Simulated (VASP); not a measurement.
# Cd14InTe16 (a cell with a defect) in VASP: further runs

Aim: see how the results for Cd14InTe16 (a cell with a defect) move with the level of theory and the settings. Levels: PBE, HSE06. Tasks: relaxation of the atoms, single point.

Program: VASP 6.6.1. These are calculated values, not measurements. Logs are shortened: lines on timing, memory, paths and dates and some standing lists are left out, and cuts for length are marked.

### 1 The crystal as given

The cell holds a defect, 31 atoms: a = 11.470 Å, b = 11.470 Å, c = 11.470 Å, α = 109.47°, β = 109.47°, γ = 109.47°.

### 2 Relaxation of the atoms, PBE, collinear spin, ferromagnetic start

INCAR reads:

```
SYSTEM = Cd14InTe16
  PREC = Normal
  ENCUT = 450
  EDIFF = 1E-6
  ISMEAR = 0
  SIGMA = 0.01
  LREAL = Auto
  LASPH = .TRUE.
  NELM = 150
  ALGO = Normal
  ISIF = 2
  LWAVE = .FALSE.
  LCHARG = .FALSE.
  ISPIN = 2
  MAGMOM = 0 0 0 0 0 0 0 0 0 0 0 0 0 0 0 0.25 0 0 0 0.25 0 0.25 0 0 0 0 0 0 0 0 0.25
  LORBIT = 11
  GGA = PE
  IBRION = 2
  NSW = 70
  EDIFFG = -0.025
  AMIX = 0.2
  BMIX = 1E-4
  AMIX_MAG = 0.8
  BMIX_MAG = 1E-4
  ICORELEVEL = 1
  ISYM = 0
  LUSENCCL = .FALSE.
```

KPOINTS reads:

```
Automatic mesh
0
Monkhorst
  2 2 2
  0 0 0
```

POSCAR reads:

```
Cd14InTe16
1.0
    6.6222820000      6.6222820000      6.6222820000
   -6.6222820000     -6.6222820000      6.6222820000
    6.6222820000     -6.6222820000     -6.6222820000
Cd In Te
14 1 16
Direct
    0.2500000000      0.0000000000      0.7500000000
    0.0000000000      0.5000000000      0.5000000000
    0.2500000000      0.2500000000      0.5000000000
    0.5000000000      0.0000000000      0.5000000000
    0.5000000000      0.7500000000      0.7500000000
    0.0000000000      0.0000000000      0.0000000000
    0.0000000000      0.7500000000      0.2500000000
    0.2500000000      0.5000000000      0.2500000000
    0.5000000000      0.2500000000      0.2500000000
    0.7500000000      0.0000000000      0.2500000000
    0.7500000000      0.7500000000      0.5000000000
    0.2500000000      0.7500000000      0.0000000000
    0.5000000000      0.5000000000      0.0000000000
    0.7500000000      0.2500000000      0.0000000000
    0.7500000000      0.5000000000      0.7500000000
    0.2477262100      0.2427359600      0.7495810600
    0.5000000000      0.0000000000      0.7500000000
    0.2500000000      0.5000000000      0.5000000000
    0.5000000000      0.2500000000      0.5000000000
    0.7536346100      0.0035973300      0.4983445300
    0.7500000000      0.7500000000      0.7500000000
    0.0022893500      0.5011382700      0.7524413900
    0.2500000000      0.0000000000      0.0000000000
    0.2500000000      0.7500000000      0.2500000000
    0.5000000000      0.5000000000      0.2500000000
    0.7500000000      0.2500000000      0.2500000000
    0.0000000000      0.0000000000      0.2500000000
    0.0000000000      0.7500000000      0.5000000000
    0.5000000000      0.7500000000      0.0000000000
    0.7500000000      0.5000000000      0.0000000000
    0.0005580200      0.2488692800      0.0023102600
```

Potentials or basis: VASP PAW PBE potentials, release 64 (Cd, In_d, Te).

Command:

```bash
$ cat potpaw_PBE.64/Cd/POTCAR potpaw_PBE.64/In_d/POTCAR potpaw_PBE.64/Te/POTCAR > POTCAR
$ mpirun -np 1 vasp_std > vasp.out
```

OUTCAR:

```text
SYSTEM = Cd14InTe16
   PREC = Normal
   ENCUT = 450
   EDIFF = 1E-6
   ISMEAR = 0
   LREAL = Auto
   LASPH = .TRUE.
   NELM = 150
   ISIF = 2
   ISPIN = 2
   LORBIT = 11
   GGA = PE
   IBRION = 2
   NSW = 70
   EDIFFG = -0.025
   AMIX = 0.2
   AMIX_MAG = 0.8
   ISYM = 0

 ion  position               nearest neighbor table
   1  0.250  0.000  0.750-  16 2.79  17 2.87  23 2.87  28 2.87
   2  0.000  0.500  0.500-  18 2.87  26 2.87  28 2.87  22 2.88
   3  0.250  0.250  0.500-  18 2.87  19 2.87  27 2.87  16 2.90
   4  0.500  0.000  0.500-  17 2.87  19 2.87  24 2.87  20 2.90
   5  0.500  0.750  0.750-  17 2.87  18 2.87  21 2.87  29 2.87
   6  0.000  0.000  0.000-  31 2.84  23 2.87  27 2.87  21 2.87
   7  0.000  0.750  0.250-  24 2.87  27 2.87  28 2.87  30 2.87
   8  0.250  0.500  0.250-  31 2.86  24 2.87  25 2.87  18 2.87
   9  0.500  0.250  0.250-  19 2.87  23 2.87  25 2.87  26 2.87
  10  0.750  0.000  0.250-  20 2.82  26 2.87  27 2.87  29 2.87
  11  0.750  0.750  0.500-  21 2.87  25 2.87  28 2.87  20 2.90
  12  0.250  0.750  0.000-  22 2.85  23 2.87  24 2.87  29 2.87
  13  0.500  0.500  0.000-  25 2.87  29 2.87  30 2.87  16 2.91
  14  0.750  0.250  0.000-  17 2.87  26 2.87  30 2.87  31 2.87
  15  0.750  0.500  0.750-  19 2.87  21 2.87  30 2.87  22 2.88
  16  0.248  0.243  0.750-   1 2.79   3 2.90  13 2.91
  17  0.500  0.000  0.750-   1 2.87   4 2.87   5 2.87  14 2.87
  18  0.250  0.500  0.500-   2 2.87   3 2.87   5 2.87   8 2.87
  19  0.500  0.250  0.500-   3 2.87   4 2.87   9 2.87  15 2.87
  20  0.754  0.004  0.498-  10 2.82  11 2.90   4 2.90
  21  0.750  0.750  0.750-   5 2.87   6 2.87  11 2.87  15 2.87
  22  0.002  0.501  0.752-  12 2.85  15 2.88   2 2.88
  23  0.250  0.000  0.000-   1 2.87   6 2.87   9 2.87  12 2.87
  24  0.250  0.750  0.250-   4 2.87   7 2.87   8 2.87  12 2.87
  25  0.500  0.500  0.250-   8 2.87   9 2.87  11 2.87  13 2.87
  26  0.750  0.250  0.250-   2 2.87   9 2.87  10 2.87  14 2.87
  27  0.000  0.000  0.250-   3 2.87   6 2.87   7 2.87  10 2.87
  28  0.000  0.750  0.500-   1 2.87   2 2.87   7 2.87  11 2.87
  29  0.500  0.750  0.000-   5 2.87  10 2.87  12 2.87  13 2.87
  30  0.750  0.500  0.000-   7 2.87  13 2.87  14 2.87  15 2.87
  31  0.001  0.249  0.002-   6 2.84   8 2.86  14 2.87

IMPORTANT INFORMATION: All symmetrisations will be switched off!
NOSYMM: (Re-)initialisation of all symmetry stuff for point group C_1.

----------------------------------------------------------------------------------------

                                     Primitive cell

  volume of cell :    1161.6706

  direct lattice vectors                    reciprocal lattice vectors
     6.622282000  6.622282000  6.622282000     0.075502674  0.000000000  0.075502674
    -6.622282000 -6.622282000  6.622282000     0.000000000 -0.075502674  0.075502674
     6.622282000 -6.622282000 -6.622282000     0.075502674 -0.075502674  0.000000000
[... 517 lines left out ...]
       3d   -387.8139  4s   -100.2419  4p    -61.2980
   5-  1s -26514.0851  2s  -3931.2461  2p  -3526.5019  3s   -728.1119  3p   -595.4012
       3d   -387.8523  4s   -100.2824  4p    -61.3388
   6-  1s -26514.0332  2s  -3931.1950  2p  -3526.4508  3s   -728.0600  3p   -595.3493
       3d   -387.8006  4s   -100.2290  4p    -61.2850
   7-  1s -26514.0749  2s  -3931.2365  2p  -3526.4923  3s   -728.1029  3p   -595.3922
       3d   -387.8433  4s   -100.2743  4p    -61.3308
   8-  1s -26514.0261  2s  -3931.1862  2p  -3526.4422  3s   -728.0509  3p   -595.3402
       3d   -387.7914  4s   -100.2194  4p    -61.2755
   9-  1s -26514.0767  2s  -3931.2374  2p  -3526.4933  3s   -728.1035  3p   -595.3928
[... 31 lines left out ...]
  25-  1s -31613.4891  2s  -4841.0582  2p  -4344.4557  3s   -957.2555  3p   -795.9135
       3d   -552.1656  4s   -156.7282  4p   -106.7630  4d    -34.0725
  26-  1s -31613.4967  2s  -4841.0653  2p  -4344.4629  3s   -957.2618  3p   -795.9198
       3d   -552.1721  4s   -156.7333  4p   -106.7679  4d    -34.0770
  27-  1s -31613.4963  2s  -4841.0653  2p  -4344.4628  3s   -957.2625  3p   -795.9205
       3d   -552.1727  4s   -156.7351  4p   -106.7699  4d    -34.0793
  28-  1s -31613.4449  2s  -4841.0151  2p  -4344.4125  3s   -957.2141  3p   -795.8721
       3d   -552.1241  4s   -156.6896  4p   -106.7247  4d    -34.0352
  29-  1s -31613.5011  2s  -4841.0697  2p  -4344.4673  3s   -957.2661  3p   -795.9242
       3d   -552.1764  4s   -156.7375  4p   -106.7721  4d    -34.0811
  30-  1s -31613.7001  2s  -4841.2676  2p  -4344.6654  3s   -957.4624  3p   -796.1204
       3d   -552.3728  4s   -156.9313  4p   -106.9657  4d    -34.2743
  31-  1s -31613.4206  2s  -4840.9823  2p  -4344.3810  3s   -957.1693  3p   -795.8274
       3d   -552.0804  4s   -156.6257  4p   -106.6590  4d    -33.9647

 E-fermi :   1.6044     XC(G=0):  -8.1945

 val. band max:        1.6019426619   @ k =  -0.2500   0.2500   0.2500
 cond. band min:       1.6068619708   @ k =   0.2500  -0.2500   0.2500
 fundamental gap:      0.0049193089
 Fermi energy:         1.6044000113

 spin component 1

 k-point     1 :       0.2500    0.2500    0.2500
  band No.  band energies     occupation
      1     -12.6299      1.00000
      2     -12.6253      1.00000
      3     -12.6120      1.00000
      4     -12.5447      1.00000
      5     -12.5410      1.00000
      6      -9.0045      1.00000
[... 601 lines left out ...]
    149       4.7251      0.00000
    150       4.8576      0.00000
 Fermi energy:         1.6044000113

 spin component 2

 k-point     1 :       0.2500    0.2500    0.2500
  band No.  band energies     occupation
      1     -12.6297      1.00000
      2     -12.6253      1.00000
      3     -12.6121      1.00000
      4     -12.5450      1.00000
      5     -12.5412      1.00000
      6      -8.9914      1.00000
[... 601 lines left out ...]
    149       4.7358      0.00000
    150       4.8776      0.00000
 [bands above 150 left out]

------------------------ aborting loop because EDIFF is reached ----------------------------------------

  FORCE on cell =-STRESS in cart. coord.  units (eV):
  Direction    XX          YY          ZZ          XY          YZ          ZX
  --------------------------------------------------------------------------------------
  -------------------------------------------------------------------------------------
  Total       -5.6999091     -5.8248240     -5.5837480      1.2970292     -0.3139689     -0.2053909
  in kB       -7.8613206     -8.0336033     -7.7011111      1.7888640     -0.4330262     -0.2832753
  external PRESSURE =      -7.8653450 kB  Pullay stress =       0.0000000 kB
[... 46 lines left out ...]
  FREE ENERGIE OF THE ION-ELECTRON SYSTEM (eV)
  ---------------------------------------------------
  free  energy   TOTEN  =       -75.9595953452 eV

  energy  without entropy=      -75.9582658418  energy(sigma->0) =      -75.95893059

 reached required accuracy - stopping structural energy minimisation

 total charge

# of ion       s       p       d       tot
------------------------------------------
    1        0.464   0.274   9.531  10.269
    2        0.463   0.275   9.531  10.269
    3        0.465   0.273   9.531  10.269
    4        0.465   0.272   9.531  10.268
    5        0.463   0.275   9.532  10.269
    6        0.465   0.275   9.531  10.271
[... 23 lines left out ...]
   30        1.361   2.007   0.016   3.384
   31        1.373   1.971   0.016   3.360
--------------------------------------------------
tot         29.133  36.496 143.578 209.207

 magnetization (x)

# of ion       s       p       d       tot
------------------------------------------
    1       -0.001   0.001   0.002   0.002
    2       -0.001   0.001   0.001   0.001
    3       -0.001   0.002   0.003   0.004
    4       -0.001   0.002   0.003   0.004
    5       -0.001   0.001   0.002   0.002
    6       -0.002   0.001   0.003   0.003
[... 23 lines left out ...]
   30        0.000   0.012   0.000   0.013
   31        0.004   0.117   0.000   0.121
--------------------------------------------------
tot         -0.002   0.532   0.036   0.566
```

CONTCAR:

```text
Cd14InTe16
    1.000000000000000
     6.6222820000000002    6.6222820000000002    6.6222820000000002
    -6.6222820000000002   -6.6222820000000002    6.6222820000000002
     6.6222820000000002   -6.6222820000000002   -6.6222820000000002
  Cd              In              Te
    14     1    16
Direct
     0.2510190649347344    0.0073334227728954    0.7478794385545791
     0.9984054130827111    0.5025776039723833    0.5097035444879633
     0.2494254331463913    0.2513644408734113    0.5127698202304429
     0.5103187794084806    0.9976590903814031    0.5008473399758140
     0.4963072914076431    0.7481329604767748    0.7508831531500919
     0.0065711525899813    0.0109284203538545    0.0059864824180994
[... 23 lines left out ...]
     0.7498794150811363    0.4993368939107244    0.9958114788150526
     0.0023830145834798    0.2491634601057957    0.9864401479447162

  0.00000000E+00  0.00000000E+00  0.00000000E+00
  0.00000000E+00  0.00000000E+00  0.00000000E+00
  0.00000000E+00  0.00000000E+00  0.00000000E+00
  0.00000000E+00  0.00000000E+00  0.00000000E+00
  0.00000000E+00  0.00000000E+00  0.00000000E+00
  0.00000000E+00  0.00000000E+00  0.00000000E+00
[... 23 lines left out ...]
  0.00000000E+00  0.00000000E+00  0.00000000E+00
  0.00000000E+00  0.00000000E+00  0.00000000E+00
```

Wall time 2 h (1 × NVIDIA H100 80GB with 1 thread of AMD EPYC 7R13 (Zen 3), shared host); peak memory 2 GiB.

What came out:

```yaml
Free_energy: -75.9596 eV
Energy_gained_by_relaxing: 9.8 meV/atom
Ionic_steps: 39
Pressure_after_relaxing: -0.8 GPa
Largest_force_after_relaxing: 0.024 eV/Å
Net_moment: 1.00 μB per cell
Site_moments: Cd +0.00, +0.01; In -0.00; Te +0.08, +0.02, +0.03, +0.01, +0.11, +0.00, +0.12 μB
Valence_electrons_inside_the_program's_atomic_spheres: Cd 10.27; In 11.32; Te 3.37, 3.39, 3.38, 3.36, 3.40
```

Forces on the atoms (eV/Å):
```
Cd   0.004  0.004 -0.005
Cd  -0.003  0.005 -0.005
Cd   0.000  0.001  0.001
Cd   0.002 -0.002 -0.002
Cd   0.002  0.000 -0.001
Cd  -0.006  0.001  0.001
Cd  -0.002 -0.001  0.003
Cd   0.000 -0.001 -0.003
Cd  -0.004  0.000 -0.002
Cd  -0.002  0.000 -0.001
Cd  -0.001 -0.001 -0.001
Cd   0.001 -0.001  0.000
Cd   0.001  0.001 -0.004
Cd   0.000  0.005  0.004
In   0.002  0.000  0.000
Te   0.009  0.022  0.005
Te  -0.003 -0.011  0.007
Te   0.000 -0.006 -0.005
Te   0.002 -0.006 -0.001
Te  -0.003 -0.001 -0.005
Te  -0.002 -0.007 -0.005
Te  -0.021  0.009  0.002
Te  -0.008  0.007  0.001
Te  -0.001 -0.009 -0.004
Te  -0.008  0.003  0.005
Te  -0.002 -0.005  0.003
Te   0.005 -0.008  0.016
Te   0.011 -0.006 -0.001
Te   0.001  0.005 -0.003
Te   0.008  0.012 -0.003
Te   0.018 -0.010  0.000
```

The path:
```csv
step,energy change (eV),largest force (eV/Å),pressure (GPa)
1,0.0000,0.5367,-0.51
2,-0.0833,0.3505,-0.56
3,-0.1581,0.3538,-0.59
4,-0.1595,0.3842,-0.56
5,-0.1880,0.3210,-0.49
6,-0.2064,0.2366,-0.47
7,-0.2342,0.2148,-0.55
8,-0.2619,0.2145,-0.63
9,-0.2634,0.2694,-0.67
10,-0.2867,0.1414,-0.70
11,-0.2903,0.1510,-0.75
12,-0.2967,0.1110,-0.78
13,-0.2967,0.1163,-0.78
14,-0.2995,0.0572,-0.78
15,-0.2995,0.0569,-0.78
16,-0.3004,0.0836,-0.80
17,-0.3004,0.0611,-0.80
18,-0.3007,0.0773,-0.79
19,-0.3009,0.0420,-0.79
20,-0.3012,0.0556,-0.77
21,-0.3012,0.0554,-0.77
22,-0.3015,0.0602,-0.77
23,-0.3015,0.0607,-0.77
24,-0.3018,0.0423,-0.78
25,-0.3018,0.0421,-0.78
26,-0.3018,0.0451,-0.78
27,-0.3019,0.0512,-0.79
28,-0.3020,0.0504,-0.79
29,-0.3021,0.0349,-0.78
30,-0.3021,0.0379,-0.78
31,-0.3023,0.0484,-0.77
32,-0.3023,0.0405,-0.78
33,-0.3025,0.0356,-0.78
34,-0.3025,0.0354,-0.78
35,-0.3026,0.0431,-0.79
36,-0.3026,0.0415,-0.79
37,-0.3026,0.0263,-0.79
38,-0.3026,0.0273,-0.79
39,-0.3027,0.0239,-0.79
```

Final structure:
```
Cd In Te
1.0
     6.62228    6.62228    6.62228
    -6.62228   -6.62228    6.62228
     6.62228   -6.62228   -6.62228
Cd In Te
14 1 16
Direct
  0.25102 0.00733 0.74788
  0.99841 0.50258 0.50970
  0.24943 0.25136 0.51277
  0.51032 0.99766 0.50085
  0.49631 0.74813 0.75088
  0.00657 0.01093 0.00599
  0.00386 0.75377 0.25187
  0.24323 0.49377 0.24533
  0.50208 0.25220 0.24832
  0.74784 0.99833 0.25617
  0.74923 0.75683 0.49402
  0.23881 0.74342 0.99104
  0.48771 0.48857 0.98706
  0.75892 0.24726 0.99959
  0.76064 0.50370 0.74896
  0.22839 0.24605 0.75013
  0.50167 0.00019 0.75011
  0.24644 0.49732 0.50039
  0.50213 0.25191 0.50339
  0.76861 0.01684 0.51711
  0.75157 0.75122 0.74971
  0.99720 0.47771 0.75009
  0.25132 0.00001 0.99909
  0.25213 0.75059 0.25018
  0.49930 0.50113 0.24792
  0.75244 0.25047 0.25042
  0.00122 0.00283 0.25227
  0.99868 0.74851 0.49848
  0.49648 0.74719 0.00070
  0.74988 0.49934 0.99581
  0.00238 0.24916 0.98644
```

Core levels (eV, on the scale of the bands):
| atom | levels |
| --- | --- |
| 1 Cd | 1s -26514.0, 2s -3931.1, 2p -3526.4, 3s -728.0, 3p -595.3, 3d -387.7, 4s -100.2, 4p -61.2 |
| 2 Cd | 1s -26514.0, 2s -3931.2, 2p -3526.4, 3s -728.0, 3p -595.3, 3d -387.8, 4s -100.2, 4p -61.3 |
| 3 Cd | 1s -26514.0, 2s -3931.2, 2p -3526.5, 3s -728.1, 3p -595.4, 3d -387.8, 4s -100.2, 4p -61.3 |
| 4 Cd | 1s -26514.0, 2s -3931.2, 2p -3526.5, 3s -728.1, 3p -595.4, 3d -387.8, 4s -100.2, 4p -61.3 |
| 5 Cd | 1s -26514.1, 2s -3931.2, 2p -3526.5, 3s -728.1, 3p -595.4, 3d -387.9, 4s -100.3, 4p -61.3 |
| 6 Cd | 1s -26514.0, 2s -3931.2, 2p -3526.5, 3s -728.1, 3p -595.3, 3d -387.8, 4s -100.2, 4p -61.3 |

The run has no spin-orbit coupling, so splittings on Te are missing.

[end of part 1 of 2]
